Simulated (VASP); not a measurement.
# What spin-orbit coupling changes in LaN

Aim: run bands, DOS and a relaxation of LaN twice, without and with spin-orbit coupling. All runs use r2SCAN. The start is a computed cell from the Materials Project.

Program: VASP 6.6.1. Level of theory: r2SCAN; plane waves and PAW (La, N), in the first sound run; inputs show where later runs differ. Results are calculated unless marked as measured.

### 1. Starting point

The structure is hexagonal, space group P6_3mc (No. 186). Conventional cell: a = 4.136 Å, b = 4.136 Å, c = 5.923 Å, α = 90.00°, β = 90.00°, γ = 120.00°. La has 4 N at 2.44 to 2.46 Å nearest. N has 4 La at 2.44 to 2.46 Å nearest. Farther neighbours and most contacts between anions are not listed.

Coordinates:

```cif
data_structure
_symmetry_space_group_name_H-M 'P6_3mc'
_symmetry_Int_Tables_number 186
_cell_length_a 4.1362
_cell_length_b 4.1362
_cell_length_c 5.9226
_cell_angle_alpha 90.000
_cell_angle_beta 90.000
_cell_angle_gamma 120.000
_cell_volume 87.75
loop_
_atom_site_label
_atom_site_type_symbol
_atom_site_symmetry_multiplicity
_atom_site_Wyckoff_symbol
_atom_site_fract_x
_atom_site_fract_y
_atom_site_fract_z
_atom_site_occupancy
La1 La 2 b 0.33333 0.66667 0.99755 1
N1 N 2 b 0.33333 0.66667 0.41245 1
```

### 2. Reference run

A single point gives energy, forces and stress at these settings. r2SCAN adds the kinetic-energy density, costs more than a GGA and is run with LASPH.

INCAR reads:

```
SYSTEM = LaN
PREC = Accurate
ENCUT = 520
EDIFF = 1E-06
NELM = 100
ISMEAR = -1
SIGMA = 0.05
LREAL = .FALSE.
ALGO = Normal
METAGGA = R2SCAN
LASPH = .TRUE.
NBANDS = 22
LORBIT = 11
LWAVE = .FALSE.
LCHARG = .FALSE.
KPAR = 4
ISIF = 2
```

POSCAR reads:

```
LaN
1.0
    4.1362225310      0.0000000000      0.0000000000
   -2.0681112655      3.5820737876      0.0000000000
    0.0000000000      0.0000000000      5.9225931000
La N
2 2
Direct
    0.3333333300      0.6666666700      0.9975476600
    0.6666666700      0.3333333300      0.4975476600
    0.3333333300      0.6666666700      0.4124523400
    0.6666666700      0.3333333300      0.9124523400
```

KPOINTS reads:

```
Automatic mesh
0
Gamma
6 6 4
0 0 0
```

PAW data sets: La and N (PBE family, release 64).

On the command line:

```bash
$ mpirun -np 4 vasp_std
```

The program printed:

```text
[banner, memory and clock lines left out]
running    4 mpi-ranks, on    1 nodes
 distrk:  each k-point on    1 cores,    4 groups
 distr:  one band on    1 cores,    1 groups

 POSCAR found type information on POSCAR LaN
 POSCAR found :  2 types and       4 ions
|                                                                             |
|               ----> ADVICE to this user running VASP <----                  |
|                                                                             |
|     You enforced a specific xc type in the INCAR file but a different       |
|     [... a line on the potential file left out ...]
|     I HOPE YOU KNOW WHAT YOU ARE DOING!                                     |
|                                                                             |

 LDA part: xc-table for (None), standard interpolation
 POSCAR, INCAR and KPOINTS ok, starting setup
 FFT: planning ... GRIDC
 FFT: planning ... GRID_SOFT
 FFT: planning ... GRID
 WAVECAR not read
 entering main loop
       N       E                     dE             d eps       ncg     rms          rms(c)
DAV:   1     0.328957066798E+03    0.32896E+03   -0.12322E+04   924   0.211E+03
DAV:   2    -0.162891445425E+02   -0.34525E+03   -0.33681E+03  1420   0.376E+02
DAV:   3    -0.932258962552E+02   -0.76937E+02   -0.75746E+02  1562   0.200E+02
DAV:   4    -0.100425740559E+03   -0.71998E+01   -0.70864E+01  1728   0.511E+01
DAV:   5    -0.101046656618E+03   -0.62092E+00   -0.61833E+00  1744   0.181E+01    0.140E+01
DAV:   6    -0.833216640240E+02    0.17725E+02   -0.40069E+01  1528   0.388E+01    0.554E+00
DAV:   7    -0.839536698851E+02   -0.63201E+00   -0.32523E+00  1584   0.196E+01    0.378E+00
DAV:   8    -0.840241857023E+02   -0.70516E-01   -0.12097E+00  1824   0.104E+01    0.145E+00
DAV:   9    -0.839817944296E+02    0.42391E-01   -0.42996E-01  1680   0.413E+00    0.450E-01
DAV:  10    -0.839864533611E+02   -0.46589E-02   -0.54496E-02  1568   0.202E+00    0.349E-01
DAV:  11    -0.839836711516E+02    0.27822E-02   -0.88587E-03  1680   0.851E-01    0.138E-01
DAV:  12    -0.839840359179E+02   -0.36477E-03   -0.10440E-02  1520   0.580E-01    0.136E-01
DAV:  13    -0.839837119146E+02    0.32400E-03   -0.26080E-03  1672   0.418E-01    0.357E-02
DAV:  14    -0.839837194237E+02   -0.75092E-05   -0.15203E-04  1592   0.995E-02    0.119E-02
DAV:  15    -0.839837189948E+02    0.42893E-06   -0.27350E-05  1672   0.365E-02    0.269E-03
DAV:  16    -0.839837189199E+02    0.74926E-07   -0.21121E-06  1072   0.147E-02
   1 F= -.83983719E+02 E0= -.83983719E+02  d E =-.142428E-07
```

Run time: 26 s. Hardware: 4 MPI ranks of Intel Xeon 6975P-C (Granite Rapids), shared host; peak memory 0.96 GiB; 100 s of CPU time.

The logs omit lines about the potential files and the build; timing stands in the text.

From OUTCAR (step 2):

```text
ion  position               nearest neighbor table
   1  0.333  0.667  0.998-   4 2.44   4 2.44   4 2.44   3 2.46
   2  0.667  0.333  0.498-   3 2.44   3 2.44   3 2.44   4 2.46
   3  0.333  0.667  0.412-   2 2.44   2 2.44   2 2.44   1 2.46
   4  0.667  0.333  0.912-   1 2.44   1 2.44   1 2.44   2 2.46

  LATTYP: Found a hexagonal cell.
 ALAT       =     4.1362225310
 C/A-ratio  =     1.4318845409

 Subroutine GETGRP returns: Found 12 space group operations
 (whereof  6 operations were pure point group operations)

The static configuration has the point symmetry C_3v.
 The point group associated with its full space group is C_6v.

 Found     21 irreducible k-points:

   k-points           NKPTS =     21   k-points in BZ     NKDIM =     21   number of bands    NBANDS=     22

   dimension x,y,z NGX =    32 NGY =   32 NGZ =   48
   dimension x,y,z NGXF=    64 NGYF=   64 NGZF=   96

   ENCUT  =  520.0 eV  38.22 Ry    6.18 a.u.   7.69  7.69 11.01*2*pi/ulx,y,z

   NELECT =      32.0000    total number of electrons

 k-points in reciprocal lattice and weights: Automatic mesh
   0.00000000  0.00000000  0.00000000       0.007
   0.16666667  0.00000000  0.00000000       0.042
   0.33333333  0.00000000  0.00000000       0.042
   0.50000000  0.00000000  0.00000000       0.021
   0.16666667  0.16666667  0.00000000       0.042
   0.33333333  0.16666667  0.00000000       0.083
   0.33333333  0.33333333  0.00000000       0.014
   0.00000000  0.00000000  0.25000000       0.014
   0.16666667  0.00000000  0.25000000       0.083
[...]
0.33333333  0.16666667  0.50000000       0.083
   0.33333333  0.33333333  0.50000000       0.014

 average (electrostatic) potential at core
       1-101.7099       2-101.7099       3 -63.2023       4 -63.2023

 E-fermi :   7.0444

 k-point     1 :       0.0000    0.0000    0.0000
  band No.  band energies     occupation
    ...
     12       3.8574      2.00000
     13       4.5247      2.00000
     14       4.5247      2.00000
     15       4.7249      2.00000
     16       5.7936      2.00000
     17       7.7572      0.00000
     18       9.4777      0.00000
     19       9.4777      0.00000
     20       9.8990      0.00000
     21       9.9206      0.00000
    ...

 k-point     2 :       0.1667    0.0000    0.0000
  band No.  band energies     occupation
    ...
     12       4.1088      2.00000
     13       4.5366      2.00000
     14       4.8166      2.00000
     15       4.8451      2.00000
     16       5.6870      2.00000
     17       8.3436      0.00000
     18       8.9434      0.00000
     19       9.2981      0.00000
     20       9.7438      0.00000
     21      10.2160      0.00000
    ...

 k-point     3 :       0.3333    0.0000    0.0000
  band No.  band energies     occupation
    ...
     12       4.5528      2.00000
     13       4.6144      2.00000
     14       5.1727      2.00000
     15       5.5442      2.00000
     16       5.5587      2.00000
     17       8.1792      0.00000
     18       9.2994      0.00000
     19       9.3052      0.00000
     20       9.6369      0.00000
     21      10.3277      0.00000
    ...

  Total       -0.0194247     -0.0194247     -0.0979010      0.0000000      0.0000000     -0.0000000
  in kB       -0.3546619     -0.3546619     -1.7875055      0.0000000      0.0000000     -0.0000000
  external PRESSURE =      -0.8322764 kB  Pullay stress =       0.0000000 kB

  energy-cutoff  :      520.00
  volume of cell :       87.75
      direct lattice vectors                 reciprocal lattice vectors
     4.136222531  0.000000000  0.000000000     0.241766489  0.139583948  0.000000000
    -2.068111265  3.582073788  0.000000000     0.000000000  0.279167895  0.000000000
     0.000000000  0.000000000  5.922593100     0.000000000  0.000000000  0.168844961

 POSITION                                       TOTAL-FORCE (eV/Angst)
 -----------------------------------------------------------------------------------
     -0.00000      2.38805      5.90807        -0.000000     -0.000000     -0.021169
      2.06811      1.19402      2.94677         0.000000      0.000000     -0.021169
     -0.00000      2.38805      2.44279        -0.000000     -0.000000      0.021169
      2.06811      1.19402      5.40408         0.000000     -0.000000      0.021169
 -----------------------------------------------------------------------------------
    total drift:                               -0.000031      0.000018      0.002895

  FREE ENERGIE OF THE ION-ELECTRON SYSTEM (eV)
  ---------------------------------------------------
  free  energy   TOTEN  =       -83.9837189199 eV

  energy  without entropy=      -83.9837189057  energy(sigma->0) =      -83.98371891

 total charge
# of ion       s       p       d       f       tot
--------------------------------------------------
    1        2.005   5.683   0.763   0.180   8.631
    2        2.005   5.683   0.763   0.180   8.631
    3        1.274   2.390   0.000   0.000   3.664
    4        1.274   2.390   0.000   0.000   3.664
--------------------------------------------------
tot          6.558  16.146   1.527   0.361  24.591

[... 3 further parts left out ...]
```

The gap is read on the k-mesh alone, so it is an upper bound where the band edges lie off the mesh. The PAW data sets were made with PBE, which is usual practice but a small mismatch for other functionals.

This step gave:

- SCF cycles: 16
- electrons: 32
- bands: 22
- irreducible k-points: 21
- symmetry operations: 12
- free energy (TOTEN): -83.9837 eV
- Fermi energy: 7.044 eV
- pressure: -0.08323 GPa
- metallic: no
- valence top at k: 0.3333, 0.3333, 0
- conduction bottom at k: 0, 0, 0
- least direct gap at k: 0.3333, 0.3333, 0
- gap on the k-mesh: 1.467 eV
- least direct gap on the k-mesh: 1.831 eV

The pressure is -0.08 GPa and the largest force 0.021 eV/Å.

### 3. Band structure (r2SCAN)

The mesh alone shows little of the dispersion and can miss band extrema, so KPOINTS_OPT adds a path through the symmetry points after the self-consistent cycle.

INCAR, as its differences from that of step 2:

```diff
@@ -11,3 +11,3 @@
 LASPH = .TRUE.
-NBANDS = 22
+NBANDS = 30
 LORBIT = 11
@@ -16,2 +16 @@
 KPAR = 4
-ISIF = 2
```

POSCAR is that of step 2.

KPOINTS is that of step 2.

KPOINTS_OPT reads:

```
Line mode
16
Line-mode
Reciprocal
  0.00000000   0.00000000   0.00000000 GAMMA
  0.50000000   0.00000000   0.00000000 M

  0.50000000   0.00000000   0.00000000 M
  0.33333333   0.33333333   0.00000000 K

  0.33333333   0.33333333   0.00000000 K
  0.00000000   0.00000000   0.00000000 GAMMA

  0.00000000   0.00000000   0.00000000 GAMMA
  0.00000000   0.00000000   0.50000000 A

  0.00000000   0.00000000   0.50000000 A
  0.50000000   0.00000000   0.50000000 L

  0.50000000   0.00000000   0.50000000 L
  0.33333333   0.33333333   0.50000000 H

  0.33333333   0.33333333   0.50000000 H
  0.00000000   0.00000000   0.50000000 A

  0.50000000   0.00000000   0.50000000 L
  0.50000000   0.00000000   0.00000000 M

  0.33333333   0.33333333   0.00000000 K
  0.33333333   0.33333333   0.50000000 H
```

On the command line:

```bash
$ mpirun -np 4 vasp_std
```

The program printed:

```text
[banner, memory and clock lines left out]
running    4 mpi-ranks, on    1 nodes
 distrk:  each k-point on    1 cores,    4 groups
 distr:  one band on    1 cores,    1 groups

 POSCAR found type information on POSCAR LaN
 POSCAR found :  2 types and       4 ions
 [... a notice as in an earlier step ...]

 LDA part: xc-table for (None), standard interpolation
 POSCAR, INCAR and KPOINTS ok, starting setup
 FFT: planning ... GRIDC
 FFT: planning ... GRID_SOFT
 FFT: planning ... GRID
 WAVECAR not read
 entering main loop
       N       E                     dE             d eps       ncg     rms          rms(c)
DAV:   1     0.332599053089E+03    0.33260E+03   -0.11785E+04  1276   0.160E+03
DAV:   2    -0.174553093590E+02   -0.35005E+03   -0.31305E+03  1636   0.282E+02
DAV:   3    -0.951239975536E+02   -0.77669E+02   -0.72945E+02  1832   0.171E+02
DAV:   4    -0.100598232505E+03   -0.54742E+01   -0.54163E+01  2286   0.439E+01
DAV:   5    -0.101056228269E+03   -0.45800E+00   -0.45742E+00  2312   0.125E+01    0.140E+01
DAV:   6    -0.833941956998E+02    0.17662E+02   -0.38184E+01  2208   0.285E+01    0.555E+00
DAV:   7    -0.839639056350E+02   -0.56971E+00   -0.24790E+00  2010   0.120E+01    0.381E+00
DAV:   8    -0.840426420756E+02   -0.78736E-01   -0.13846E+00  2512   0.759E+00    0.163E+00
DAV:   9    -0.839835189554E+02    0.59123E-01   -0.52727E-01  2312   0.333E+00    0.461E-01
DAV:  10    -0.839886996411E+02   -0.51807E-02   -0.65480E-02  2184   0.128E+00    0.445E-01
DAV:  11    -0.839834889649E+02    0.52107E-02   -0.20665E-02  2400   0.881E-01    0.100E-01
DAV:  12    -0.839839472891E+02   -0.45832E-03   -0.70884E-03  2120   0.368E-01    0.116E-01
DAV:  13    -0.839837258550E+02    0.22143E-03   -0.13394E-03  2342   0.223E-01    0.350E-02
DAV:  14    -0.839837189011E+02    0.69540E-05   -0.11769E-04  2344   0.573E-02    0.957E-03
DAV:  15    -0.839837189289E+02   -0.27851E-07   -0.81750E-06  2316   0.156E-02
   1 F= -.83983719E+02 E0= -.83983719E+02  d E =-.143292E-07
 Start KPOINTS_OPT (optional k-point list driver)
k-point batch [1-21\144]
       N       E                     dE             ncg
DAV:   1     0.461744596023E+04   -0.75649E+04     1300
DAV:   2    -0.244087871533E+04   -0.70583E+04     1636
DAV:   3    -0.367250308820E+04   -0.12316E+04     1952
DAV:   4    -0.377317775310E+04   -0.10067E+03     2370
DAV:   5    -0.378146041115E+04   -0.82827E+01     2186
DAV:   6    -0.378247475223E+04   -0.10143E+01     2330
DAV:   7    -0.378253155931E+04   -0.56807E-01     2208
DAV:   8    -0.378253702261E+04   -0.54633E-02     2298
DAV:   9    -0.378253746070E+04   -0.43809E-03     2266
DAV:  10    -0.378253751106E+04   -0.50358E-04     2248
DAV:  11    -0.378253751469E+04   -0.36306E-05     1800
DAV:  12    -0.378253751493E+04   -0.24296E-06     1512
[...]
k-point batch [127-144\144]
       N       E                     dE             ncg
DAV:   1     0.656528405093E+04   -0.14743E+05     1112
DAV:   2     0.571266683476E+03   -0.59940E+04     1460
DAV:   3    -0.490058503071E+03   -0.10613E+04     1558
DAV:   4    -0.575167366127E+03   -0.85109E+02     2016
DAV:   5    -0.581147810867E+03   -0.59804E+01     1904
DAV:   6    -0.581874415972E+03   -0.72661E+00     2096
DAV:   7    -0.581909744104E+03   -0.35328E-01     1824
DAV:   8    -0.581914904315E+03   -0.51602E-02     2088
DAV:   9    -0.581915165628E+03   -0.26131E-03     1808
DAV:  10    -0.581915204167E+03   -0.38538E-04     1944
DAV:  11    -0.581915206741E+03   -0.25738E-05     1488
DAV:  12    -0.581915206939E+03   -0.19867E-06     1296
```

Elapsed: 2 min, on 4 MPI ranks; peak memory 1 GiB.

OUTCAR, selected parts (step 3):

```text
 Found     21 irreducible k-points:

   k-points           NKPTS =     21   k-points in BZ     NKDIM =     21   number of bands    NBANDS=     30

   NELECT =      32.0000    total number of electrons

 E-fermi :   7.0444

 k-point     1 :       0.0000    0.0000    0.0000
  band No.  band energies     occupation
    ...
     12       3.8578      2.00000
     13       4.5252      2.00000
     14       4.5252      2.00000
     15       4.7254      2.00000
     16       5.7942      2.00000
     17       7.7570      0.00000
     18       9.4774      0.00000
     19       9.4774      0.00000
     20       9.8986      0.00000
     21       9.9201      0.00000
    ...

 k-point     2 :       0.1667    0.0000    0.0000
  band No.  band energies     occupation
    ...
     12       4.1093      2.00000
     13       4.5371      2.00000
     14       4.8172      2.00000
     15       4.8456      2.00000
     16       5.6875      2.00000
     17       8.3435      0.00000
     18       8.9432      0.00000
     19       9.2978      0.00000
     20       9.7434      0.00000
     21      10.2154      0.00000
    ...

  Total       -0.0245695     -0.0245695     -0.1045493      0.0000000      0.0000000      0.0000000
  in kB       -0.4485981     -0.4485981     -1.9088927      0.0000000      0.0000000      0.0000000
  external PRESSURE =      -0.9353630 kB  Pullay stress =       0.0000000 kB

 POSITION                                       TOTAL-FORCE (eV/Angst)
 -----------------------------------------------------------------------------------
     -0.00000      2.38805      5.90807         0.000000      0.000000     -0.021263
      2.06811      1.19402      2.94677        -0.000000     -0.000000     -0.021263
     -0.00000      2.38805      2.44279         0.000000      0.000000      0.021263
      2.06811      1.19402      5.40408        -0.000000     -0.000000      0.021263
 -----------------------------------------------------------------------------------
    total drift:                               -0.000031      0.000018      0.003324

  FREE ENERGIE OF THE ION-ELECTRON SYSTEM (eV)
  ---------------------------------------------------
  free  energy   TOTEN  =       -83.9837189289 eV

  energy  without entropy=      -83.9837189146  energy(sigma->0) =      -83.98371892

 total charge
# of ion       s       p       d       f       tot
--------------------------------------------------
    1        2.005   5.683   0.763   0.180   8.631
    2        2.005   5.683   0.763   0.180   8.631
    3        1.274   2.390   0.000   0.000   3.664
    4        1.274   2.390   0.000   0.000   3.664
--------------------------------------------------
tot          6.558  16.145   1.527   0.361  24.591

[... 8 parts as in an earlier step ...]

[... 5 further parts left out ...]
```

Spin-orbit coupling is off here; with elements this heavy it splits and shifts levels by tenths of an eV or more.

This step gave:

* SCF cycles: 15
* bands: 30
* pressure: -0.09354 GPa
* least gap on mesh and path: 1.466 eV
* least direct gap on mesh and path: 1.831 eV

Electronic bands along the path, in eV, zero at the valence-band top; v1 is the highest filled band, c1 the lowest empty one:

```csv
point,v4,v3,v2,v1,c1,c2,c3,c4
Γ,-1.77,-1.77,-1.57,-0.50,1.47,3.19,3.19,3.61
0.53 of the way,-1.74,-1.30,-1.03,-0.71,2.06,2.79,2.96,3.37
M,-1.43,-0.83,-0.69,-0.32,1.95,2.69,3.24,3.56
0.53 of the way,-1.54,-0.97,-0.95,-0.09,2.22,2.29,3.20,3.68
K,-1.46,-1.12,-1.12,0.00,1.83,2.56,3.43,3.43
0.53 of the way,-1.65,-1.47,-0.93,-0.71,2.35,2.43,2.83,3.72
Γ,-1.77,-1.77,-1.57,-0.50,1.47,3.19,3.19,3.61
0.47 of the way,-1.90,-1.89,-1.89,-1.06,1.90,3.34,3.43,3.43
A,-2.18,-2.18,-1.95,-1.95,2.68,2.68,3.87,3.87
0.47 of the way,-1.70,-1.70,-1.64,-1.64,3.02,3.02,3.83,3.83
L,-1.16,-1.16,-0.89,-0.89,2.74,2.74,3.89,3.89
0.47 of the way,-1.31,-1.31,-0.83,-0.83,2.54,2.54,3.89,3.89
H,-1.40,-1.40,-0.82,-0.82,2.28,2.28,3.89,3.89
0.47 of the way,-1.73,-1.73,-1.25,-1.25,2.96,2.96,3.78,3.78
A,-2.18,-2.18,-1.95,-1.95,2.68,2.68,3.87,3.87
jump to L,-1.16,-1.16,-0.89,-0.89,2.74,2.74,3.89,3.89
0.47 of the way,-1.26,-1.09,-0.98,-0.52,2.36,2.75,3.49,3.86
M,-1.43,-0.83,-0.69,-0.32,1.95,2.69,3.24,3.56
jump to K,-1.46,-1.12,-1.12,0.00,1.83,2.56,3.43,3.43
0.53 of the way,-1.39,-1.35,-1.35,-0.27,1.97,2.53,3.79,3.95
H,-1.40,-1.40,-0.82,-0.82,2.28,2.28,3.89,3.89
```

Of the projections kept (La, N), the largest for each band there; the rest of the weight can lie on other orbitals:

```csv
point,v4,v3,v2,v1,c1,c2,c3,c4
Γ,N 0.64,N 0.64,N 0.70,N 0.77,La 0.77,La 1.00,La 1.00,La 0.95
M,N 0.65,N 0.77,N 0.72,N 0.72,La 0.88,La 0.78,La 0.94,La 0.96
K,N 0.72,N 0.73,N 0.73,N 0.74,La 0.77,La 0.72,La 0.93,La 0.93
Γ,N 0.64,N 0.64,N 0.70,N 0.77,La 0.77,La 1.00,La 1.00,La 0.95
A,N 0.63,N 0.63,N 0.68,N 0.68,La 0.87,La 0.87,La 0.99,La 0.99
L,N 0.71,N 0.71,N 0.68,N 0.68,La 0.82,La 0.82,La 0.99,La 0.99
```

The path finds the gap of the mesh within 0.02 eV, so the mesh comes close to both band edges.

(Part 1 of 4 ends here.)

[Lines on the potential files, build, host, timing and source positions are cut from VASP's logs without a mark.]

[Logs are printed without paths, hosts, clocks, repeated set-up lines and the standing remarks that a program may print on its own settings, such as how far it seeks lower states.]

[Hosts, paths, dates, database ids (printed as entryN), source tags and the programs' standing remarks are cut or masked in the printed files.]

[A measured line is paired with the nearest computed mode of its activity, which favours agreement.]

[In band tables of VASP the shares of atoms and orbitals are scaled to a sum of 1 inside the atoms' spheres.]
